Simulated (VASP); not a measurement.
# HfBiSb (P4/nmm) in VASP: further runs, part 2 of 2

VASP 6.6.1. Earlier steps stand in the parts before.

## Step 3: Relaxation of cell and atoms, PBE

This run uses another cell than the first one, of 25.50 Å³/atom.

INCAR reads:

```
SYSTEM = HfBiSb
PREC = Accurate
ENCUT = 600
EDIFF = 1E-7
ISMEAR = -1
SIGMA = 0.05
LREAL = .FALSE.
LASPH = .TRUE.
NELM = 80
ALGO = Normal
ISIF = 3
LWAVE = .FALSE.
LCHARG = .FALSE.
GGA = PE
IBRION = 2
NSW = 70
EDIFFG = -0.02
```

KPOINTS reads:

```
regular mesh
0
G
  5 5 3
  0 0 0
```

POSCAR reads:

```
HfBiSb
1.0
    4.1970106100      0.0000000000      0.0000000000
    0.0000000000      4.1970106100      0.0000000000
    0.0000000000      0.0000000000      8.6862575800
Bi Hf Sb
2 2 2
Direct
    0.5000000000      0.5000000000      0.0000000000
    0.0000000000      0.0000000000      0.0000000000
    0.5000000000      0.0000000000      0.2653159900
    0.0000000000      0.5000000000      0.7346840100
    0.5000000000      0.0000000000      0.6181241600
    0.0000000000      0.5000000000      0.3818758400
```

Potentials or basis: VASP PAW PBE potentials, release 64 (Bi_d, Hf_pv, Sb).

The run is started by

```console
$ cat potpaw_PBE.64/Bi_d/POTCAR potpaw_PBE.64/Hf_pv/POTCAR potpaw_PBE.64/Sb/POTCAR > POTCAR
$ mpirun -np 1 vasp_std > vasp.out
```

OUTCAR:

```text
SYSTEM = HfBiSb
   PREC = Accurate
   ENCUT = 600
   EDIFF = 1E-7
   ISMEAR = -1
   LREAL = .FALSE.
   LASPH = .TRUE.
   NELM = 80
   ISIF = 3
   GGA = PE
   IBRION = 2
   NSW = 70
   EDIFFG = -0.02

 ion  position               nearest neighbor table
   1  0.500  0.500  0.000-   2 2.97   2 2.97   2 2.97   2 2.97   3 3.12   4 3.12   4 3.12   3 3.12

   2  0.000  0.000  0.000-   1 2.97   1 2.97   1 2.97   1 2.97   4 3.12   4 3.12   3 3.12   3 3.12

   3  0.500  0.000  0.265-   5 3.06   2 3.12   1 3.12   1 3.12   2 3.12   6 3.14   6 3.14   6 3.14
                             6 3.14
   4  0.000  0.500  0.735-   6 3.06   2 3.12   1 3.12   2 3.12   1 3.12   5 3.14   5 3.14   5 3.14
                             5 3.14
   5  0.500  0.000  0.618-   3 3.06   4 3.14   4 3.14   4 3.14   4 3.14   6 3.61   6 3.61   6 3.61
                             6 3.61
   6  0.000  0.500  0.382-   4 3.06   3 3.14   3 3.14   3 3.14   3 3.14   5 3.61   5 3.61   5 3.61
                             5 3.61

  LATTYP: Found a simple tetragonal cell.
 ALAT       =     4.1970106100
 C/A-ratio  =     2.0696296453

  Lattice vectors:

 A1 = (   4.1970106100,   0.0000000000,   0.0000000000)
 A2 = (   0.0000000000,   4.1970106100,   0.0000000000)
 A3 = (   0.0000000000,   0.0000000000,   8.6862575800)

Analysis of symmetry for initial positions (statically):
=====================================================================
 Subroutine PRICEL returns:
 Original cell was already a primitive cell.

 Routine SETGRP: Setting up the symmetry group for a
 simple tetragonal supercell.

 Subroutine GETGRP returns: Found 16 space group operations
 (whereof  8 operations were pure point group operations)
 out of a pool of 16 trial point group operations.

The static configuration has the point symmetry D_2d.
 The point group associated with its full space group is D_4h.

Analysis of symmetry for dynamics (positions and initial velocities):
=====================================================================
 Subroutine PRICEL returns:
 Original cell was already a primitive cell.

 Routine SETGRP: Setting up the symmetry group for a
 simple tetragonal supercell.

 Subroutine GETGRP returns: Found 16 space group operations
 (whereof  8 operations were pure point group operations)
 out of a pool of 16 trial point group operations.

The dynamic configuration has the point symmetry D_2d.
 The point group associated with its full space group is D_4h.

 Subroutine INISYM returns: Found 16 space group operations
 (whereof  8 operations are pure point group operations),
 and found     1 'primitive' translations

----------------------------------------------------------------------------------------

                                     Primitive cell

  volume of cell :     153.0075

  direct lattice vectors                    reciprocal lattice vectors
     4.197010610  0.000000000  0.000000000     0.238264825  0.000000000  0.000000000
     0.000000000  4.197010610  0.000000000     0.000000000  0.238264825  0.000000000
     0.000000000  0.000000000  8.686257580     0.000000000  0.000000000  0.115124378

  length of vectors
     4.197010610  4.197010610  8.686257580     0.238264825  0.238264825  0.115124378

  position of ions in fractional coordinates (direct lattice)
     0.500000000  0.500000000  0.000000000
     0.000000000  0.000000000  0.000000000
     0.500000000  0.000000000  0.265315990
     0.000000000  0.500000000  0.734684010
     0.500000000  0.000000000  0.618124160
[... 28 lines left out ...]

  Shift w.r.t. Gamma in fractional coordinates (k-lattice)
     0.000000000  0.000000000  0.000000000

 Subroutine IBZKPT returns following result:
 ===========================================

 Found     12 irreducible k-points:

 Following reciprocal coordinates:
            Coordinates               Weight
  0.000000  0.000000  0.000000      1.000000
  0.200000  0.000000  0.000000      4.000000
  0.400000  0.000000  0.000000      4.000000
  0.200000  0.200000  0.000000      4.000000
  0.400000  0.200000  0.000000      8.000000
  0.400000  0.400000  0.000000      4.000000
  0.000000  0.000000  0.333333      2.000000
  0.200000  0.000000  0.333333      8.000000
  0.400000  0.000000  0.333333      8.000000
  0.200000  0.200000  0.333333      8.000000
  0.400000  0.200000  0.333333     16.000000
  0.400000  0.400000  0.333333      8.000000
   k-points           NKPTS =     12   k-points in BZ     NKDIM =     12   number of bands    NBANDS=     36
   number of dos      NEDOS =    301   number of ions     NIONS =      6
   total plane-waves  NPLWV =  90720
   dimension x,y,z NGX =    36 NGY =   36 NGZ =   70
   dimension x,y,z NGXF=    72 NGYF=   72 NGZF=  140
   ions per type =               2   2   2
   NGX,Y,Z   is equivalent  to a cutoff of  14.26, 14.26, 13.40 a.u.
   NGXF,Y,Z  is equivalent  to a cutoff of  28.52, 28.52, 26.79 a.u.
 SYSTEM =  HfBiSb
   PREC   = accura    normal or accurate (medium, high low for compatibility)
   ISTART =      0    job   : 0-new  1-cont  2-samecut
   ICHARG =      2    charge: 1-file 2-atom 10-const
   ISPIN  =      1    spin polarized calculation?
   LNONCOLLINEAR =      F non collinear calculations
   LSORBIT =      F    spin-orbit coupling
   LASPH  =      T    aspherical Exc in radial PAW
   ENCUT  =  600.0 eV  44.10 Ry    6.64 a.u.   8.38  8.38 17.35*2*pi/ulx,y,z
   NELM   =     80;   NELMIN=  2; NELMDL= -5     # of ELM steps
   EDIFF  = 0.1E-06   stopping-criterion for ELM
   LREAL  =      F    real-space projection
   EDIFFG = -.2E-01   stopping-criterion for IOM
   NSW    =     70    number of steps for IOM
   IBRION =      2    ionic relax: 0-MD 1-quasi-New 2-CG
   NFREE  =      1    steps in history (QN), initial steepest desc. (CG)
   ISIF   =      3    stress and relaxation
   ISYM   =      2    0-nonsym 1-usesym 2-fastsym
   POTIM  = 0.5000    time-step for ionic-motion
   TEBEG  =    0.0;   TEEND  =   0.0 temperature during run
   PSTRESS=    0.0 pullay stress
   NELECT =      60.0000    total number of electrons
   NUPDOWN=      -1.0000    fix difference up-down
   EMIN   =  10.00;   EMAX   =-10.00  energy-range for DOS
   EFERMI =   0.00;   METHOD = LEGACY
   ISMEAR =    -1;   SIGMA  =   0.05  broadening in eV -4-tet -1-fermi 0-gaus
   EFERMI_NEDOS =   21; number of points for ismear=-14 and -15
   IALGO  =     38    algorithm
   IMIX   =      4    mixing-type and parameters
     AMIX     =   0.40;   BMIX     =  1.00
     AMIX_MAG =   1.60;   BMIX_MAG =  1.00
  volume/ion in A,a.u.               =      25.50       172.09
  Fermi-wavevector in a.u.,A,eV,Ry     =   1.198269  2.264400 19.535904  1.435848
  Thomas-Fermi vector in A             =   2.334162
   LORBIT       =      0    0 simple, 1 ext, 2 COOP (PROOUT), +10 PAW based schemes
   GGA     = PE    functional components
   LHFCALC =     F    Hartree Fock is set to
   AEXX    =    0.0000 exact exchange contribution
   IVDW    =     0    specifies the selected vdW correction
   LEPSILON=     F    determine dielectric tensor
   LRPA    =     F    only Hartree local field effects (RPA)
 conjugate gradient relaxation of ions
 non-spin polarized calculation
  energy-cutoff  :      600.00
  volume of cell :      153.01
 maximum number of plane-waves:      5127
 NGX is ok and might be reduce to    36
   NGX = 17   NGY = 17   NGZ = 35

--------------------------------------- Ionic step        1  -------------------------------------------

 number of electron      59.9999994 magnetization

 Free energy of the ion-electron system (eV)
  ---------------------------------------------------
  ext. energy  EPLUGINS =         0.00000000
  ---------------------------------------------------
  free energy    TOTEN  =       -36.63863901 eV

  energy without entropy =      -36.61320967  energy(sigma->0) =      -36.62592434

------------------------ aborting loop because EDIFF is reached ----------------------------------------

  FORCE on cell =-STRESS in cart. coord.  units (eV):
  Direction    XX          YY          ZZ          XY          YZ          ZX
  --------------------------------------------------------------------------------------
  -------------------------------------------------------------------------------------
  Total        3.4492749      3.4492749      0.7675484      0.0000000      0.0000000      0.0000000
  in kB       36.1181546     36.1181546      8.0371770      0.0000000      0.0000000      0.0000000
  external PRESSURE =      26.7578287 kB  Pullay stress =       0.0000000 kB
[... 307 lines left out ...]
--------------------------------------- Ionic step        9  -------------------------------------------

 number of electron      60.0000007 magnetization

 Free energy of the ion-electron system (eV)
  ---------------------------------------------------
  ext. energy  EPLUGINS =         0.00000000
  ---------------------------------------------------
  free energy    TOTEN  =       -36.77863098 eV

  energy without entropy =      -36.75328089  energy(sigma->0) =      -36.76595593

 E-fermi :   7.3543     XC(G=0): -10.5878

 val. band max:        7.2685113989   @ k =   0.2000   0.2000   0.0000
 cond. band min:       7.3855722527   @ k =   0.4000   0.0000   0.3333
 fundamental gap:      0.1170608538
 Fermi energy:         7.3542955782

 k-point     1 :       0.0000    0.0000    0.0000
  band No.  band energies     occupation
      1     -24.1632      2.00000
      2     -24.1632      2.00000
      3     -24.1625      2.00000
      4     -24.1625      2.00000
      5     -24.1085      2.00000
      6     -24.1016      2.00000
[... 490 lines left out ...]
  FREE ENERGIE OF THE ION-ELECTRON SYSTEM (eV)
  ---------------------------------------------------
  free  energy   TOTEN  =       -36.7786309753 eV

  energy  without entropy=      -36.7532808860  energy(sigma->0) =      -36.76595593

 reached required accuracy - stopping structural energy minimisation
```

It took 6.7 min on 1 thread of Intel Xeon Platinum 8488C (Sapphire Rapids), shared host; peak memory 0.36 GiB.

What came out:

```yaml
Free_energy: -36.7786 eV
Relaxed_volume: 26.32 Å³/atom
Relaxed_cell: a = 4.270 Å, b = 4.270 Å, c = 8.661 Å, α = 90.00°, β = 90.00°, γ = 90.00°
Space_group_after_relaxing_to_0.1_Å: P4/nmm (No. 129)
Energy_gained_by_relaxing: 23.3 meV/atom
Ionic_steps: 9
Pressure_after_relaxing: 0.1 GPa
Largest_force_after_relaxing: 0.011 eV/Å
Band_gap_on_the_k_mesh: zero (bands 30 and 31 overlap by 1.01 eV)
```

Forces on the atoms (eV/Å):
```
Bi   0.000  0.000  0.000
Bi   0.000  0.000  0.000
Hf   0.000  0.000 -0.008
Hf   0.000  0.000  0.008
Sb   0.000  0.000  0.011
Sb   0.000  0.000 -0.011
```

Step by step:
| step | energy change (eV) | largest force (eV/Å) | pressure (GPa) | volume (Å³) |
| --- | --- | --- | --- | --- |
| 1 | 0.0000 | 0.8634 | 2.68 | 153.01 |
| 2 | -0.0761 | 0.4761 | -2.22 | 162.61 |
| 3 | -0.0909 | 0.5788 | -0.93 | 159.70 |
| 4 | -0.1266 | 0.2739 | -0.19 | 158.29 |
| 5 | -0.1313 | 0.1840 | 0.23 | 157.56 |
| 6 | -0.1392 | 0.0767 | 0.02 | 158.05 |
| 7 | -0.1396 | 0.0485 | -0.04 | 158.19 |
| 8 | -0.1399 | 0.0305 | 0.02 | 158.06 |
| 9 | -0.1400 | 0.0106 | 0.09 | 157.91 |

Final structure:
```
Bi Hf Sb
1.0
     4.26992    0.00000    0.00000
     0.00000    4.26992    0.00000
     0.00000    0.00000    8.66118
Bi Hf Sb
2 2 2
Direct
  0.50000 0.50000 0.00000
  0.00000 0.00000 0.00000
  0.50000 0.00000 0.27683
  0.00000 0.50000 0.72317
  0.50000 0.00000 0.62112
  0.00000 0.50000 0.37888
```

Levels at points of the mesh, in eV from the Fermi level:
| k point | band 28 | band 29 | band 30 | band 31 | band 32 | band 33 |
| --- | --- | --- | --- | --- | --- | --- |
| (0.00, 0.00, 0.00) | -0.21 | 0.29 | 0.72 | 0.72 | 1.12 | 1.14 |

Caveat: spin-orbit coupling is left out, which moves the levels of the heavy elements.
